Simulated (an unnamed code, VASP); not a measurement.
**SnAs: VASP beside the unnamed code**

Aim: how closely do two programs agree when they are given the same cell, functional and k mesh? The cell is taken from a series of VASP runs on this material, whose earlier steps may have relaxed, scaled or displaced it; both programs get it as it stands.

Main program and level: unnamed code; plane waves, with VASP 6.6.1 beside it; zone-centre phonons at PBE.

## Step 1: The structure

It takes space group Fm-3m (No. 225, cubic). Conventional cell: a = 5.806 Å, b = 5.806 Å, c = 5.806 Å, α = 90.00°, β = 90.00°, γ = 90.00°. Nearest to Sn lie 6 As at 2.90 Å. As has 6 Sn at 2.90 Å nearest. Farther neighbours are not listed.

## Step 2: unnamed code: zone-centre phonons, PBE

The unnamed code runs on its default PAW (the set named soft_2) files.

Second derivatives magnify differences that forces hide, and they need a tight electronic threshold.

input.yaml

```yaml
crystal:
  lattice:
    - [0.0, 2.9028817517, 2.9028817517]
    - [2.9028817517, 0.0, 2.9028817517]
    - [2.9028817517, 2.9028817517, 0.0]
  atoms:
    - { symbol: Sn, position: [0.0, 0.0, 0.0] }
    - { symbol: As, position: [0.5, 0.5, 0.5] }
hamiltonian:
  xc: pbe
  pseudopotentials: { kind: paw }
kpoints:
  mp_grid: { grid: [12, 12, 12] }
scf:
  occupations: { method: methfessel_paxton, width: 0.15 }
phonons:
  method: dfpt
  qpoints: [[0, 0, 0]]
```

The run is started by

```bash
$ dft run input.yaml --threads 4 --pin off --max-ram 9216MiB --backend cpu --events-out ev --progress --plain --runs-dir out
```

Numbers of over 12 decimals in the logs are rounded to 6 here.

The program printed:

```text
Engine: dft, x86_64-unknown-linux-gnu
Pseudopotentials: kind: paw
Pseudopotential: Sn, paw, valence charge 14, recommended cutoff 420 eV (normal), Sn.paw
Pseudopotential: As, paw, valence charge 15, recommended cutoff 420 eV (normal), As.paw
Functional definition: PBE
  parameter kappa = 0.804
  parameter beta = 0.066725
  exchange = pbe_x(kappa = kappa, mu = beta*pi^2/3)
  correlation = pbe_c(beta = beta)
Crystal: 2 atoms, lattice volume = 48.924 Å³
Basis set: ecut = 420 eV, 941 PW (Γ), exchange–correlation on 60×60×60 points (8 copies of the dense FFT grid, shifted against one another)
Bands: 19, of which v1, the nominal top of the filled ones, is band 15 counted from 1 (14 counted from 0)
Symmetry: 48 space group operations
k-points: 163 of 1728 (irreducible under 8 space group operations, time reversal used)
Non-local potential: Sn, projectors of the file, l = 0: 2, l = 1: 2, l = 2: 2, l = 3: 2
Non-local potential: As, projectors of the file, l = 0: 2, l = 1: 2, l = 2: 3, l = 3: 1
PAW form: soft (Blöchl's): semilocal exchange-correlation on the pseudo side does not see the compensation charge
PAW one-centre angular grid: Sn, 590 points (default); XC on 64 Gauss nodes
PAW one-centre angular grid: As, 590 points (default); XC on 64 Gauss nodes
Initial density: superposition of atomic densities (neutral atoms: chi_scale 0, normalization atom), corrected by the library's trained network
Initial wavefunctions: pseudopotential atomic-orbital guess
Functional: x = pbe(κ = 0.804, μ = 0.219515), c = pbe(β = 0.066725)
SCF iter   1: F=—  HF=-10880.476529 eV  |F-HF|=—  |Δ(HF+E_count)|=         —  Δρ=1.14e-3  dr2=9.60e-4  ethr=1.77e-3  ⟨swp⟩=5.3  Hψ=14597  notcnv=0
preconditioner: auto → Kerker (q_TF=auto, 2.501 Å⁻¹)  [metal: Δε(μ)=0.051 eV  Ē_g=18.206 eV  σ=0.150 eV  W_gap=0.28  n_scr=14 (ndim 8)  ℏωp=23.1 eV  f_vac=0.001  D(μ)=0.42/eV (n_scr^D=0)]
SCF iter   2: F=—  HF=-10880.475530 eV  |F-HF|=—  |Δ(HF+E_count)|=   9.98e-4  S|Δr|=    0.00e0  Δρ=6.64e-4  dr2=3.90e-4  ethr=3.31e-6  ⟨swp⟩=2.4  Hψ=6149  notcnv=0
SCF iter   3: F=—  HF=-10880.475532 eV  |F-HF|=—  |Δ(HF+E_count)|=   1.20e-6  S|Δr|=    0.00e0  Δρ=2.93e-4  dr2=2.89e-5  ethr=1.34e-6  ⟨swp⟩=2.4  Hψ=5453  notcnv=0
SCF iter   4: F=—  HF=-10880.475502 eV  |F-HF|=—  |Δ(HF+E_count)|=   2.98e-5  S|Δr|=    0.00e0  Δρ=1.38e-4  dr2=7.40e-6  ethr=9.96e-8  ⟨swp⟩=2.0  Hψ=5287  notcnv=0
SCF iter   5: F=—  HF=-10880.475503 eV  |F-HF|=—  |Δ(HF+E_count)|=   9.88e-7  S|Δr|=    0.00e0  Δρ=4.96e-5  dr2=1.51e-6  ethr=2.55e-8  ⟨swp⟩=2.0  Hψ=4596  notcnv=0
SCF iter   6: F=—  HF=-10880.475505 eV  |F-HF|=—  |Δ(HF+E_count)|=   2.04e-6  S|Δr|=    0.00e0  Δρ=2.82e-5  dr2=4.01e-7  ethr=5.22e-9  ⟨swp⟩=2.0  Hψ=5449  notcnv=0
SCF iter   7: F=—  HF=-10880.475505 eV  |F-HF|=—  |Δ(HF+E_count)|=   1.82e-7  S|Δr|=    0.00e0  Δρ=7.38e-6  dr2=2.86e-8  ethr=1.38e-9  ⟨swp⟩=2.0  Hψ=5449  notcnv=0
SCF iter   8: F=—  HF=-10880.475505 eV  |F-HF|=—  |Δ(HF+E_count)|=   4.19e-9  S|Δr|=    0.00e0  Δρ=2.38e-6  dr2=2.67e-9  ethr=9.86e-11  ⟨swp⟩=2.0  Hψ=4615  notcnv=0
SCF iter   9: F=—  HF=-10880.475505 eV  |F-HF|=—  |Δ(HF+E_count)|=   2.14e-9  S|Δr|=    0.00e0  Δρ=2.39e-7  dr2=2.78e-11  ethr=9.22e-12  ⟨swp⟩=2.0  Hψ=5461  notcnv=0
SCF iter  10: F=-10880.475505 eV  HF=-10880.475505 eV  |F-HF|=0.00e0  |Δ(HF+E_count)|=  7.28e-12  S|Δr|=    0.00e0  Δρ=2.72e-8  dr2=2.47e-13  ethr=1.00e-12  ⟨swp⟩=6.1  Hψ=13166  notcnv=0
SCF 1 converged in 10 iterations: F = -10880.475505 eV  dr2 = 2.47e-13
  greatest PAW one-centre occupation: 0.999 electrons in one spin orbital (limit 2), on the As atom at site 1 (counted from 0), in its partial waves of l = 2
DFPT response loops at Γ: preconditioner auto → Kerker (q_TF=auto, 2.501 Å⁻¹) (partly filled bands, converged f_vac=0.000); β = 1.00, the filter's whole step (`scf.mixing.beta` (0.50) is not read by the response loops under this deck's `scf.mixing.preconditioner`; to damp them name `kerker` or `kerker_dos`, under which they read `scf.mixing.beta`, and type it under 1.00, their step now; both keys bind the ground state too); Broyden in place of MSR1
SCF converged after 10 iterations
Stability not checked: this state was not tested for a lower state beside it, because cold or Methfessel-Paxton smearing, or corrected tetrahedra, fill the levels in a way that the test cannot read (fill_not_monotonic; see scf.lower_state_search)
Free energy (F): -10880.475505 eV
Harris-Foulkes:  -10880.475505 eV  (|F-HF|=0.00e0)
Internal energy: -10880.475856 eV  (E = F + TS)
E sigma→0 (E₀):  -10880.475592 eV
Entropy (-TS):   0.000352 eV (0.176 meV/atom)
Fermi energy:    10.431471 eV
--- Per-component energies (eV) ---
  E_band       = -315.193779
  E_kinetic    = 288.747909
  E_local      = -2540.993766  (includes V_loc(G=0)·N_el)
  E_nonlocal   = -703.029788
  E_hartree    = 1468.981498
  E_xc         = -461.602979
  E_vxc        = -175.059498  (∫ρ·V_xc dr)
  E_paw        = -5971.286418  (= ΣΔE_a)
  E_vpaw       = -122.821656  (= ΣTr[D̂ρ^β])
  E_aug_tail   = 0.000010  (compensation charges beyond the density's cutoff)
  E_ewald      = -2961.292321
  E_smearing   = 0.000352  (= −TS)
  E_closure    = -0.000000  (closes the sum)
  Σ components = -10880.475505   (vs F -10880.475505, Δ=0.00e0)
--- Band table (eV; the first three rows and the last of 163) ---
  k-point 0: bands = [... 11 lower, 7.4814, 9.3861, 9.3861, 9.3861, 15.7304, 15.7304, 15.7304, 16.4747]
  k-point 1: bands = [... 11 lower, 6.8835, 9.3951, 9.3951, 9.8367, 15.2279, 15.2279, 15.2366, 16.4755]
  k-point 2: bands = [... 11 lower, 5.7699, 9.4298, 9.4298, 10.4970, 14.2966, 14.2966, 14.4328, 16.5347]
  k-point 162: bands = [... 11 lower, 3.4968, 5.8490, 5.8490, 11.2390, 12.5265, 16.3952, 16.3952, 18.9373]
--- Phonons (Γ-DFPT): 2 representative perturbations + reference, on 163 of 1728 k-points (Σ response iterations 6) ---
  k mesh reduced under 8 symmetry operations, with k and −k counted as one. Each operation leaves every solved perturbation unchanged. A smaller set is not used because it would not reduce the number of displacements times k-points to solve
  ASR residual: 8.256e-6 → 0.000e0 eV/Å²; symmetrization residual: 8.869e-6 eV/Å²
  ASR residual per site (eV/Å²): 4.43e-7 8.26e-6
  Γ frequencies (cm⁻¹): 0.00 0.00 0.00 76.13 76.13 76.13
  non-analytic LO–TO correction: not included (Born effective charges unavailable; polar crystals: no LO–TO splitting at Γ)
--- Phonons (arbitrary-q DFPT): 1 explicit q-point ---
  q = [0, 0, 0] (of the zone-centre solve; hermiticity 1.81e-5, symmetrization 3.14e-12): -0.00 -0.00 -0.00 76.13 76.13 76.13
  sum rule: each row above includes the acoustic sum rule's correction from the zone centre's row sums; it moved no ω² by more than (0.17 cm⁻¹)²
```

The job ended after 13 s (4 threads of Intel Xeon Platinum 8259CL at 2.50GHz (Skylake/Cascade Lake), shared host; peak memory 0.85 GiB; 45 s of CPU time).

## Step 3: VASP: zone-centre phonons, PBE

The same cell, functional, mesh and smearing now go to VASP, with its own data sets and cutoff.

Lines of VASP's logs that name or quote its potential files are left out.

INCAR

```
SYSTEM = SnAs
PREC = Accurate
ENCUT = 450
EDIFF = 1E-08
NELM = 100
ISMEAR = 1
SIGMA = 0.15
LREAL = .FALSE.
ALGO = Normal
GGA = PE
NBANDS = 15
LORBIT = 11
LWAVE = .FALSE.
LCHARG = .FALSE.
KPAR = 2
IBRION = 8
ISIF = 2
```

POSCAR

```
SnAs
1.0
    0.0000000000      2.9028817517      2.9028817517
    2.9028817517      0.0000000000      2.9028817517
    2.9028817517      2.9028817517      0.0000000000
Sn As
1 1
Direct
    0.0000000000      0.0000000000      0.0000000000
    0.5000000000      0.5000000000      0.5000000000
```

KPOINTS

```
Automatic mesh
0
Gamma
12 12 12
0 0 0
```

PAW data sets: Sn_d and As (PBE family, release 64).

The run is started by

```bash
$ mpirun -np 2 vasp_std
```

The program printed:

```text
[banner, memory and clock lines left out]
running    2 mpi-ranks, on    1 nodes
 distrk:  each k-point on    1 cores,    2 groups
 distr:  one band on    1 cores,    1 groups

 POSCAR found type information on POSCAR SnAs
 POSCAR found :  2 types and       2 ions
 LDA part: xc-table for (Slater+PW92), standard interpolation
 POSCAR, INCAR and KPOINTS ok, starting setup
 FFT: planning ... GRIDC
 FFT: planning ... GRID_SOFT
 FFT: planning ... GRID
 WAVECAR not read
 entering main loop
       N       E                     dE             d eps       ncg     rms          rms(c)
DAV:   1     0.109047372009E+03    0.10905E+03   -0.85183E+03  2224   0.139E+03
DAV:   2    -0.908827117651E-01   -0.10914E+03   -0.10595E+03  2384   0.344E+02
DAV:   3    -0.854922209736E+01   -0.84583E+01   -0.84087E+01  2755   0.849E+01
DAV:   4    -0.873837995383E+01   -0.18916E+00   -0.18912E+00  2475   0.140E+01
DAV:   5    -0.874495148745E+01   -0.65715E-02   -0.65715E-02  3191   0.245E+00    0.255E+00
DAV:   6    -0.864751307941E+01    0.97438E-01   -0.20761E-01  3279   0.433E+00    0.149E+00
DAV:   7    -0.864435468790E+01    0.31584E-02   -0.48517E-02  2881   0.153E+00    0.534E-01
DAV:   8    -0.864510169207E+01   -0.74700E-03   -0.41943E-03  2622   0.700E-01    0.656E-02
DAV:   9    -0.864519623946E+01   -0.94547E-04   -0.34673E-04  2864   0.221E-01    0.561E-02
DAV:  10    -0.864519834261E+01   -0.21032E-05   -0.27895E-05  2553   0.401E-02    0.306E-02
DAV:  11    -0.864519955323E+01   -0.12106E-05   -0.11779E-05  2807   0.314E-02    0.783E-03
DAV:  12    -0.864519902819E+01    0.52504E-06   -0.20234E-06  2692   0.129E-02    0.409E-03
DAV:  13    -0.864519891536E+01    0.11283E-06   -0.10040E-07  2877   0.366E-03    0.213E-03
DAV:  14    -0.864519891577E+01   -0.40609E-09   -0.72220E-08  2748   0.273E-03
   1 F= -.86451989E+01 E0= -.86453186E+01  d E =0.359142E-03
 Linear response reoptimize wavefunctions to high precision
DAV:   1    -0.864519894446E+01   -0.28696E-07   -0.45393E-09  2538   0.482E-04
DAV:   2    -0.864519894442E+01    0.45475E-10   -0.37925E-11  1493   0.555E-05
 Linear response DOF=           2
 Linear response progress:
  Degree of freedom:   1/  2
       N       E                     dE             d eps       ncg     rms          rms(c)
RMM:   1    -0.211945564619E+00   -0.21195E+00    0.49035E-01  5902   0.118E+01
RMM:   2    -0.217623585989E+00   -0.56780E-02   -0.11958E-02  8627   0.950E-01    0.540E-02
RMM:   3    -0.217590778051E+00    0.32808E-04   -0.94320E-04  9213   0.258E-01    0.277E-02
RMM:   4    -0.217406078097E+00    0.18470E-03   -0.65246E-05  9407   0.724E-02    0.115E-02
RMM:   5    -0.217325612838E+00    0.80465E-04   -0.96196E-06  9220   0.256E-02    0.319E-03
RMM:   6    -0.217324068865E+00    0.15440E-05   -0.16818E-06  9740   0.839E-03    0.152E-03
RMM:   7    -0.217325719589E+00   -0.16507E-05   -0.18554E-07  9723   0.319E-03    0.602E-04
RMM:   8    -0.217325170665E+00    0.54892E-06    0.91505E-07  9389   0.134E-03    0.531E-05
RMM:   9    -0.217324635884E+00    0.53478E-06    0.17373E-06 10012   0.619E-04    0.533E-05
RMM:  10    -0.217324107044E+00    0.52884E-06    0.14015E-06  9673   0.306E-04    0.315E-05
RMM:  11    -0.217324180212E+00   -0.73169E-07    0.73293E-07  9792   0.161E-04    0.173E-05
RMM:  12    -0.217324136365E+00    0.43847E-07    0.43160E-07 10236   0.841E-05    0.173E-05
RMM:  13    -0.217324103469E+00    0.32896E-07    0.23432E-07  9498   0.471E-05    0.170E-05
RMM:  14    -0.217323863698E+00    0.23977E-06    0.86559E-08  9588   0.411E-05    0.417E-06
RMM:  15    -0.217323674269E+00    0.18943E-06    0.34789E-08 10054   0.303E-05    0.184E-05
RMM:  16    -0.217323822143E+00   -0.14787E-06    0.12599E-08  8939   0.217E-05    0.618E-06
RMM:  17    -0.217323916605E+00   -0.94462E-07    0.12118E-08  9596   0.187E-05    0.205E-06
RMM:  18    -0.217323913433E+00    0.31719E-08    0.92286E-09  8827   0.115E-05    0.168E-06
 first order change of Fermi-energy  -0.42952E-03
 force on displaced ion       1 direction 1 :  -1.020   0.000   0.000
 Linear response progress:
  Degree of freedom:   2/  2
       N       E                     dE             d eps       ncg     rms          rms(c)
RMM:   1    -0.423237456719E-01   -0.42324E-01    0.76681E-02 10210   0.979E-01
RMM:   2    -0.432601173397E-01   -0.93637E-03   -0.14811E-03  8918   0.204E-01    0.586E-02
RMM:   3    -0.434356694440E-01   -0.17555E-03   -0.11928E-04  9227   0.564E-02    0.333E-02
RMM:   4    -0.437113024142E-01   -0.27563E-03   -0.26340E-05  9009   0.334E-02    0.597E-03
RMM:   5    -0.437589940356E-01   -0.47692E-04   -0.21552E-06  9168   0.104E-02    0.242E-03
RMM:   6    -0.437453172200E-01    0.13677E-04   -0.85885E-08  9292   0.242E-03    0.114E-03
RMM:   7    -0.437408091657E-01    0.45081E-05   -0.14387E-08  9125   0.831E-04    0.146E-04
RMM:   8    -0.437414504714E-01   -0.64131E-06    0.37900E-08  9758   0.197E-04    0.442E-05
RMM:   9    -0.437414250892E-01    0.25382E-07   -0.11801E-08  9504   0.723E-05    0.130E-05
RMM:  10    -0.437414590822E-01   -0.33993E-07   -0.94627E-08 10048   0.201E-05    0.516E-06
RMM:  11    -0.437414620074E-01   -0.29251E-08   -0.26243E-08  8935   0.984E-06    0.525E-07
 first order change of Fermi-energy   0.90156E-03
 force on displaced ion       2 direction 1 :  -1.013   0.000   0.000
 Linear response finished
```

From OUTCAR (step 3):

```text
ion  position               nearest neighbor table
   1  0.000  0.000  0.000-   2 2.90   2 2.90   2 2.90   2 2.90   2 2.90   2 2.90
   2  0.500  0.500  0.500-   1 2.90   1 2.90   1 2.90   1 2.90   1 2.90   1 2.90

  LATTYP: Found a face centered cubic cell.
 ALAT       =     5.8057635034

 Subroutine GETGRP returns: Found 48 space group operations
 (whereof 48 operations were pure point group operations)

The static configuration has the point symmetry O_h .

 Found     72 irreducible k-points:

   k-points           NKPTS =     72   k-points in BZ     NKDIM =     72   number of bands    NBANDS=     15

   dimension x,y,z NGX =    28 NGY =   28 NGZ =   28
   dimension x,y,z NGXF=    56 NGYF=   56 NGZF=   56

   ENCUT  =  450.0 eV  33.07 Ry    5.75 a.u.   7.10  7.10  7.10*2*pi/ulx,y,z

   NELECT =      19.0000    total number of electrons

 k-points in reciprocal lattice and weights: Automatic mesh
   0.00000000  0.00000000  0.00000000       0.001
   0.08333333  0.00000000  0.00000000       0.005
   0.16666667  0.00000000  0.00000000       0.005
   0.25000000  0.00000000  0.00000000       0.005
   0.33333333  0.00000000  0.00000000       0.005
   0.41666667  0.00000000  0.00000000       0.005
   0.50000000  0.00000000  0.00000000       0.002
   0.08333333  0.08333333  0.00000000       0.003
   0.16666667  0.08333333  0.00000000       0.014
[...]
-0.33333333  0.50000000  0.16666667       0.007
  -0.25000000  0.50000000  0.25000000       0.003

 average (electrostatic) potential at core
       1-100.6218       2 -48.0740

  Total        0.0022957      0.0022957      0.0022957      0.0000000      0.0000000     -0.0000000
  in kB        0.0751795      0.0751795      0.0751795      0.0000000      0.0000000     -0.0000000
  external PRESSURE =       0.0751795 kB  Pullay stress =       0.0000000 kB

  energy-cutoff  :      450.00
  volume of cell :       48.92
      direct lattice vectors                 reciprocal lattice vectors
     0.000000000  2.902881752  2.902881752    -0.172242634  0.172242634  0.172242634
     2.902881752  0.000000000  2.902881752     0.172242634 -0.172242634  0.172242634
     2.902881752  2.902881752  0.000000000     0.172242634  0.172242634 -0.172242634

 POSITION                                       TOTAL-FORCE (eV/Angst)
 -----------------------------------------------------------------------------------
      0.00000      0.00000      0.00000        -0.000000      0.000000     -0.000000
      2.90288      2.90288      2.90288         0.000000     -0.000000      0.000000
 -----------------------------------------------------------------------------------
    total drift:                               -0.000000      0.000000      0.000000

 Eigenvectors and eigenvalues of the dynamical matrix
 ----------------------------------------------------

   1 f  =    2.325030 THz    14.608595 2PiTHz   77.554658 cm-1     9.615548 meV
             X         Y         Z           dx          dy          dz
      0.000000  0.000000  0.000000     0.000000    0.623333    0.000000
      2.902882  2.902882  2.902882     0.000000   -0.781957    0.000000

   2 f  =    2.325030 THz    14.608595 2PiTHz   77.554658 cm-1     9.615548 meV
             X         Y         Z           dx          dy          dz
      0.000000  0.000000  0.000000    -0.623333    0.000000    0.000000
      2.902882  2.902882  2.902882     0.781957    0.000000    0.000000

   3 f  =    2.325030 THz    14.608595 2PiTHz   77.554658 cm-1     9.615548 meV
             X         Y         Z           dx          dy          dz
      0.000000  0.000000  0.000000     0.000000    0.000000   -0.623333
      2.902882  2.902882  2.902882     0.000000    0.000000    0.781957

   4 f/i=    0.003851 THz     0.024197 2PiTHz    0.128455 cm-1     0.015926 meV
             X         Y         Z           dx          dy          dz
      0.000000  0.000000  0.000000     0.781957    0.000000    0.000000
      2.902882  2.902882  2.902882     0.623333    0.000000    0.000000

   5 f/i=    0.003851 THz     0.024197 2PiTHz    0.128455 cm-1     0.015926 meV
             X         Y         Z           dx          dy          dz
      0.000000  0.000000  0.000000     0.000000   -0.781957    0.000000
      2.902882  2.902882  2.902882     0.000000   -0.623333    0.000000

   6 f/i=    0.003851 THz     0.024197 2PiTHz    0.128455 cm-1     0.015926 meV
             X         Y         Z           dx          dy          dz
      0.000000  0.000000  0.000000     0.000000    0.000000    0.781957
      2.902882  2.902882  2.902882     0.000000    0.000000    0.623333

 ELASTIC MODULI CONTR FROM IONIC RELAXATION (kBar)
 Direction    XX          YY          ZZ          XY          YZ          ZX
 --------------------------------------------------------------------------------
 XX           0.0000      0.0000      0.0000      0.0000      0.0000      0.0000
 YY           0.0000      0.0000      0.0000      0.0000      0.0000      0.0000
 ZZ           0.0000      0.0000      0.0000      0.0000      0.0000      0.0000
 XY           0.0000      0.0000      0.0000      0.0000      0.0000      0.0000
 YZ           0.0000      0.0000      0.0000      0.0000      0.0000      0.0000
 ZX           0.0000      0.0000      0.0000      0.0000      0.0000      0.0000
 --------------------------------------------------------------------------------
```

This run has no spin polarisation. Its electron count is odd, so without a moment it is a metal by construction. Energies printed during the response cycles are not total energies of the cell.

## Step 4: Comparison

Known differences besides the potentials themselves: the data sets hold 29 valence electrons in the unnamed code (default PAW (the set named soft_2) files) and 19 in VASP; the cutoff is 420 eV in the unnamed code and 450 eV in VASP; VASP leaves aspherical gradient terms in its spheres out (LASPH is not set), the unnamed code keeps them. Total energies have different zeros and are not compared.

Compared:

| quantity | unnamed code | VASP | difference |
| --- | --- | --- | --- |
| optical mode 1 to 3 (cm⁻¹) | 76.1 | 77.6 | -1.84 % |

Modes are paired by rising frequency and degeneracy, not by their patterns, so a pair may still set unlike modes beside each other.

## Step 5: Results

* r.m.s. difference of the optical zone-centre modes, each program's sorted by frequency (zone-centre phonons, PBE): 1.4 cm⁻¹
* difference in optical mode 1 to 3 (zone-centre phonons, PBE): -1.8 %

What this shows: The r.m.s. difference of the optical zone-centre modes, each program's sorted by frequency is 1.4 cm⁻¹ (zone-centre phonons, PBE). Among the rows given in per cent, the largest difference of the zone-centre phonons, PBE pair is in optical mode 1 to 3, -1.8 %. Such differences can come from data sets, numerical settings and the points named under the comparisons, not from the functional's error against experiment.

[Lines on the potential files, build, host, timing and source positions are cut from VASP's logs without a mark.]

[Logs are printed without paths, hosts, clocks, repeated set-up lines and the standing remarks that a program may print on its own settings, such as how far it seeks lower states.]

[Hosts, paths, dates, database ids (printed as entryN), source tags and the programs' standing remarks are cut or masked in the printed files.]
